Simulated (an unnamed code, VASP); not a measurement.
**Cu2O: VASP beside the unnamed code**

Aim: how closely do two programs agree when they are given the same cell, functional and k mesh? Of the first pair: The cell is taken from a series of runs on this material, whose earlier steps may have relaxed, scaled, displaced or heated it; both programs get it as it stands.

Method: plane waves, with VASP 6.6.1 beside it; PBEsol, in the unnamed code.

### Step 1. Set-up

The structure is cubic, space group Pn-3m (No. 224). The conventional cell has a = 4.222 Å, b = 4.222 Å, c = 4.222 Å, α = 90.00°, β = 90.00°, γ = 90.00°. Nearest to Cu lie 2 O at 1.83 Å. O has 4 Cu at 1.83 Å nearest. Farther neighbours and most contacts between anions are not listed.

Structure file:

```cif
data_structure
_symmetry_space_group_name_H-M 'P 1'
_symmetry_Int_Tables_number 1
_cell_length_a 4.2222
_cell_length_b 4.2222
_cell_length_c 4.2222
_cell_angle_alpha 90.000
_cell_angle_beta 90.000
_cell_angle_gamma 90.000
_cell_volume 75.27
loop_
_atom_site_label
_atom_site_type_symbol
_atom_site_fract_x
_atom_site_fract_y
_atom_site_fract_z
_atom_site_occupancy
Cu1 Cu 0.25000 0.25000 0.25000 1
Cu2 Cu 0.25000 0.75000 0.75000 1
Cu3 Cu 0.75000 0.75000 0.25000 1
Cu4 Cu 0.75000 0.25000 0.75000 1
O5 O 0.00000 0.00000 0.00000 1
O6 O 0.50000 0.50000 0.50000 1
```

### Step 2. VASP: relaxation of cell and atoms, PBEsol

The relaxed volume is the usual yardstick between codes: in a stiff, nearly cubic crystal its relative difference is about their pressure difference at one cell divided by the bulk modulus.

Lines of VASP's logs that name or quote its potential files are left out.

Contents of INCAR:

```
SYSTEM = Cu2O
PREC = Accurate
ENCUT = 600
EDIFF = 1E-07
NELM = 120
ISMEAR = -1
SIGMA = 0.02
LREAL = .FALSE.
ALGO = Normal
GGA = PS
NBANDS = 34
LASPH = .TRUE.
LORBIT = 11
LWAVE = .FALSE.
LCHARG = .FALSE.
ISIF = 3
IBRION = 2
NSW = 80
EDIFFG = -0.005
GGA_COMPAT = .FALSE.
NELMIN = 4
EFERMI = MIDGAP
KPAR = 2
```

Contents of POSCAR:

```
Cu2O
1.0
    4.2221931369      0.0000000000      0.0000000000
    0.0000000000      4.2221931369      0.0000000000
    0.0000000000      0.0000000000      4.2221931369
Cu O
4 2
Direct
    0.2500000000      0.2500000000      0.2500000000
    0.2500000000      0.7500000000      0.7500000000
    0.7500000000      0.7500000000      0.2500000000
    0.7500000000      0.2500000000      0.7500000000
    0.0000000000      0.0000000000      0.0000000000
    0.5000000000      0.5000000000      0.5000000000
```

Contents of KPOINTS:

```
Automatic mesh
0
Gamma
7 7 7
0 0 0
```

PAW data sets: Cu and O (PBE family, release 64).

Launch:

```bash
$ mpirun -np 2 vasp_std
```

Numbers of over 12 decimals in the logs are rounded to 6 here.

Output:

```text
[banner, memory and clock lines left out]
running    2 mpi-ranks, on    1 nodes
 distrk:  each k-point on    1 cores,    2 groups
 distr:  one band on    1 cores,    1 groups

 POSCAR found type information on POSCAR CuO
 POSCAR found :  2 types and       6 ions
|                                                                             |
|               ----> ADVICE to this user running VASP <----                  |
|                                                                             |
|     You enforced a specific xc type in the INCAR file but a different       |
|     [... a line on the potential file left out ...]
|     I HOPE YOU KNOW WHAT YOU ARE DOING!                                     |
|                                                                             |

 LDA part: xc-table for (Slater+PW92), standard interpolation
 POSCAR, INCAR and KPOINTS ok, starting setup
 FFT: planning ... GRIDC
 FFT: planning ... GRID_SOFT
 FFT: planning ... GRID
 WAVECAR not read
 entering main loop
       N       E                     dE             d eps       ncg     rms          rms(c)
DAV:   1     0.551259974494E+03    0.55126E+03   -0.27839E+04  1368   0.289E+03
DAV:   2     0.611278155282E+02   -0.49013E+03   -0.47445E+03  1362   0.499E+02
DAV:   3    -0.298085135711E+02   -0.90936E+02   -0.87739E+02  1882   0.238E+02
DAV:   4    -0.362292880255E+02   -0.64208E+01   -0.63094E+01  2070   0.699E+01
DAV:   5    -0.363213054563E+02   -0.92017E-01   -0.91807E-01  1976   0.982E+00    0.194E+01
DAV:   6    -0.337739203506E+02    0.25474E+01   -0.69730E+01  1772   0.161E+02    0.133E+01
DAV:   7    -0.299053582284E+02    0.38686E+01   -0.16571E+01  1754   0.101E+02    0.325E+00
DAV:   8    -0.300098548563E+02   -0.10450E+00   -0.20901E+00  1846   0.957E+00    0.161E+00
DAV:   9    -0.299811191600E+02    0.28736E-01   -0.11839E-01  1950   0.466E+00    0.813E-01
DAV:  10    -0.299708823764E+02    0.10237E-01   -0.61702E-02  1920   0.460E+00    0.279E-01
DAV:  11    -0.299695133516E+02    0.13690E-02   -0.70520E-03  2090   0.111E+00    0.551E-02
DAV:  12    -0.299694954091E+02    0.17942E-04   -0.75302E-04  1714   0.279E-01    0.308E-02
DAV:  13    -0.299694932611E+02    0.21481E-05   -0.20645E-04  1840   0.214E-01    0.149E-02
DAV:  14    -0.299694899064E+02    0.33547E-05   -0.22119E-05  1900   0.102E-01    0.447E-03
DAV:  15    -0.299694896876E+02    0.21877E-06   -0.11902E-06  1974   0.163E-02    0.246E-03
DAV:  16    -0.299694896555E+02    0.32188E-07   -0.47755E-07  1370   0.549E-03
   1 F= -.29969490E+02 E0= -.29969490E+02  d E =-.299695E+02
 curvature:   0.00 expect dE= 0.000E+00 dE for cont linesearch  0.000E+00
 trial: gam= 0.00000 g(F)=  0.114E-55 g(S)=  0.371E-02 ort = 0.000E+00 (trialstep = 0.100E+01)
 search vector abs. value=  0.371E-02
 bond charge predicted
       N       E                     dE             d eps       ncg     rms          rms(c)
DAV:   1    -0.300662826859E+02   -0.96793E-01   -0.15163E+00  1576   0.209E+01    0.251E+00
DAV:   2    -0.300062534377E+02    0.60029E-01   -0.90227E-01  1606   0.179E+01    0.111E+00
DAV:   3    -0.299736000471E+02    0.32653E-01   -0.17176E-01  1658   0.899E+00    0.426E-01
DAV:   4    -0.299714456251E+02    0.21544E-02   -0.36607E-03  2020   0.108E+00    0.223E-01
DAV:   5    -0.299706126147E+02    0.83301E-03   -0.17896E-03  2346   0.833E-01    0.830E-02
DAV:   6    -0.299704790998E+02    0.13351E-03   -0.63970E-04  2160   0.317E-01    0.143E-02
DAV:   7    -0.299704832384E+02   -0.41385E-05   -0.59385E-05  1604   0.497E-02    0.664E-03
DAV:   8    -0.299704842052E+02   -0.96683E-06   -0.23200E-06  1970   0.173E-02    0.107E-03
DAV:   9    -0.299704844578E+02   -0.25257E-06   -0.10267E-07   900   0.417E-03    0.547E-04
DAV:  10    -0.299704844071E+02    0.50686E-07   -0.13292E-08   752   0.239E-03
   2 F= -.29970484E+02 E0= -.29970484E+02  d E =-.994752E-03
 trial-energy change:   -0.000995  1 .order   -0.001022   -0.003709    0.001666
 step:   0.6836(harm=  0.6901)  dis= 0.00000  next Energy=   -29.970749 (dE=-0.126E-02)
 bond charge predicted
       N       E                     dE             d eps       ncg     rms          rms(c)
DAV:   1    -0.299804427580E+02   -0.99583E-02   -0.15114E-01  1592   0.652E+00    0.806E-01
DAV:   2    -0.299746744311E+02    0.57683E-02   -0.93917E-02  1594   0.579E+00    0.369E-01
DAV:   3    -0.299710485346E+02    0.36259E-02   -0.18256E-02  1630   0.297E+00    0.130E-01
DAV:   4    -0.299708545624E+02    0.19397E-03   -0.42016E-04  2080   0.310E-01    0.702E-02
DAV:   5    -0.299707801921E+02    0.74370E-04   -0.22487E-04  2362   0.286E-01    0.323E-02
DAV:   6    -0.299707597640E+02    0.20428E-04   -0.87083E-05  2166   0.122E-01    0.553E-03
DAV:   7    -0.299707601052E+02   -0.34119E-06   -0.89807E-06  1644   0.190E-02    0.204E-03
DAV:   8    -0.299707597916E+02    0.31362E-06   -0.37270E-07  1292   0.528E-03    0.430E-04
DAV:   9    -0.299707597113E+02    0.80317E-07   -0.33687E-08   724   0.246E-03
   3 F= -.29970760E+02 E0= -.29970760E+02  d E =-.127006E-02
 curvature:  -0.34 expect dE=-0.764E-07 dE for cont linesearch -0.764E-07
 trial: gam=-0.00767 g(F)=  0.796E-56 g(S)=  0.222E-06 ort = 0.287E-04 (trialstep = 0.937E+00)
 search vector abs. value=  0.113E-09
 reached required accuracy - stopping structural energy minimisation
```

Hardware: 2 MPI ranks of Intel Xeon 6975P-C (Granite Rapids), shared host.

Parts of OUTCAR (step 2):

```text
ion  position               nearest neighbor table
   1  0.250  0.250  0.250-   5 1.83   6 1.83
   2  0.250  0.750  0.750-   5 1.83   6 1.83
   3  0.750  0.750  0.250-   5 1.83   6 1.83
   4  0.750  0.250  0.750-   5 1.83   6 1.83
   5  0.000  0.000  0.000-   1 1.83   2 1.83   3 1.83   4 1.83
   6  0.500  0.500  0.500-   1 1.83   2 1.83   3 1.83   4 1.83

  LATTYP: Found a simple cubic cell.
 ALAT       =     4.2221931369

 Subroutine GETGRP returns: Found 48 space group operations
 (whereof 24 operations were pure point group operations)

The static configuration has the point symmetry T_d .
 The point group associated with its full space group is O_h .

 Found     20 irreducible k-points:

   k-points           NKPTS =     20   k-points in BZ     NKDIM =     20   number of bands    NBANDS=     34

   dimension x,y,z NGX =    36 NGY =   36 NGZ =   36
   dimension x,y,z NGXF=    72 NGYF=   72 NGZF=   72

   ENCUT  =  600.0 eV  44.10 Ry    6.64 a.u.   8.43  8.43  8.43*2*pi/ulx,y,z

   NELECT =      56.0000    total number of electrons

 k-points in reciprocal lattice and weights: Automatic mesh
   0.00000000  0.00000000  0.00000000       0.003
   0.14285714  0.00000000  0.00000000       0.017
   0.28571429  0.00000000  0.00000000       0.017
   0.42857143  0.00000000  0.00000000       0.017
   0.14285714  0.14285714  0.00000000       0.035
   0.28571429  0.14285714  0.00000000       0.070
   0.42857143  0.14285714  0.00000000       0.070
   0.28571429  0.28571429  0.00000000       0.035
   0.42857143  0.28571429  0.00000000       0.070
[...]
0.42857143  0.42857143  0.28571429       0.070
   0.42857143  0.42857143  0.42857143       0.023

 average (electrostatic) potential at core
       1 -65.7573       2 -65.7573       3 -65.7573       4 -65.7573       5 -71.8836
       6 -71.8836

 E-fermi :   5.1255

 k-point     1 :       0.0000    0.0000    0.0000
  band No.  band energies     occupation
    ...
     24       3.2222      2.00000
     25       3.2222      2.00000
     26       4.8361      2.00000
     27       4.8361      2.00000
     28       4.8361      2.00000
     29       5.3875      0.00000
     30       5.9487      0.00000
     31       5.9487      0.00000
     32      12.8623      0.00000
     33      12.8623      0.00000
    ...

 k-point     2 :       0.1429    0.0000    0.0000
  band No.  band energies     occupation
    ...
     24       3.2033      2.00000
     25       3.2033      2.00000
     26       4.0819      2.00000
     27       4.7837      2.00000
     28       4.7837      2.00000
     29       5.5673      0.00000
     30       6.2874      0.00000
     31       6.7598      0.00000
     32      12.4481      0.00000
     33      12.7591      0.00000
    ...

 k-point     3 :       0.2857    0.0000    0.0000
  band No.  band energies     occupation
    ...
     24       3.2255      2.00000
     25       3.2967      2.00000
     26       3.2967      2.00000
     27       4.6365      2.00000
     28       4.6365      2.00000
     29       6.0709      0.00000
     30       7.1434      0.00000
     31       7.5289      0.00000
     32      11.3852      0.00000
     33      12.3182      0.00000
    ...

  Total        0.0030305      0.0030305      0.0030305      0.0000000      0.0000000      0.0000000
  in kB        0.0640924      0.0640924      0.0640924      0.0000000      0.0000000      0.0000000
  external PRESSURE =       0.0640924 kB  Pullay stress =       0.0000000 kB

  energy-cutoff  :      600.00
  volume of cell :       75.76
      direct lattice vectors                 reciprocal lattice vectors
     4.231293209 -0.000000000  0.000000000     0.236334367 -0.000000000  0.000000000
     0.000000000  4.231293209  0.000000000     0.000000000  0.236334367  0.000000000
    -0.000000000  0.000000000  4.231293209    -0.000000000 -0.000000000  0.236334367

 POSITION                                       TOTAL-FORCE (eV/Angst)
 -----------------------------------------------------------------------------------
      1.05782      1.05782      1.05782        -0.000000      0.000000     -0.000000
      1.05782      3.17347      3.17347         0.000000      0.000000     -0.000000
      3.17347      3.17347      1.05782         0.000000     -0.000000      0.000000
      3.17347      1.05782      3.17347        -0.000000     -0.000000      0.000000
      0.00000     -0.00000      0.00000        -0.000000      0.000000     -0.000000
      2.11565      2.11565      2.11565         0.000000      0.000000     -0.000000
 -----------------------------------------------------------------------------------
    total drift:                                0.000000      0.000000      0.000000

  FREE ENERGIE OF THE ION-ELECTRON SYSTEM (eV)
  ---------------------------------------------------
  free  energy   TOTEN  =       -29.9707597113 eV

  energy  without entropy=      -29.9707597041  energy(sigma->0) =      -29.97075971

 reached required accuracy - stopping structural energy minimisation

 total charge
# of ion       s       p       d       tot
------------------------------------------
    1        0.435   0.345   9.223  10.004
    2        0.435   0.345   9.223  10.004
    3        0.435   0.345   9.223  10.004
    4        0.435   0.345   9.223  10.004
    5        1.535   3.480   0.000   5.015
    6        1.535   3.480   0.000   5.015
--------------------------------------------------
tot          4.812   8.339  36.893  50.044

[... 3 further parts left out ...]
```

CONTCAR:

```
Cu2O
   1.00000000000000
     4.2312932085154396   -0.0000000000000000    0.0000000000000000
     0.0000000000000000    4.2312932085154396    0.0000000000000000
    -0.0000000000000000    0.0000000000000000    4.2312932085154396
  Cu              O
     4     2
Direct
     0.2500000000000000    0.2500000000000000    0.2500000000000000
     0.2500000000000000    0.7500000000000000    0.7500000000000000
     0.7500000000000000    0.7500000000000000    0.2500000000000000
     0.7500000000000000    0.2500000000000000    0.7500000000000000
     0.0000000000000000    0.0000000000000000    0.0000000000000000
     0.5000000000000000    0.5000000000000000    0.5000000000000000
```

This run has no spin polarisation, so a moment on Cu, if there is one, isn't seen. The run keeps the 48 symmetry operations of its start, so it cannot find a distortion of lower symmetry.

(Part 1 of 3 ends here.)

[Lines on the potential files, build, host, timing and source positions are cut from VASP's logs without a mark.]

[Logs are printed without paths, hosts, clocks, repeated set-up lines and the standing remarks that a program may print on its own settings, such as how far it seeks lower states.]

[Hosts, paths, dates, database ids (printed as entryN), source tags and the programs' standing remarks are cut or masked in the printed files.]

[VASP runs that did not converge can be left out without a line of their own.]
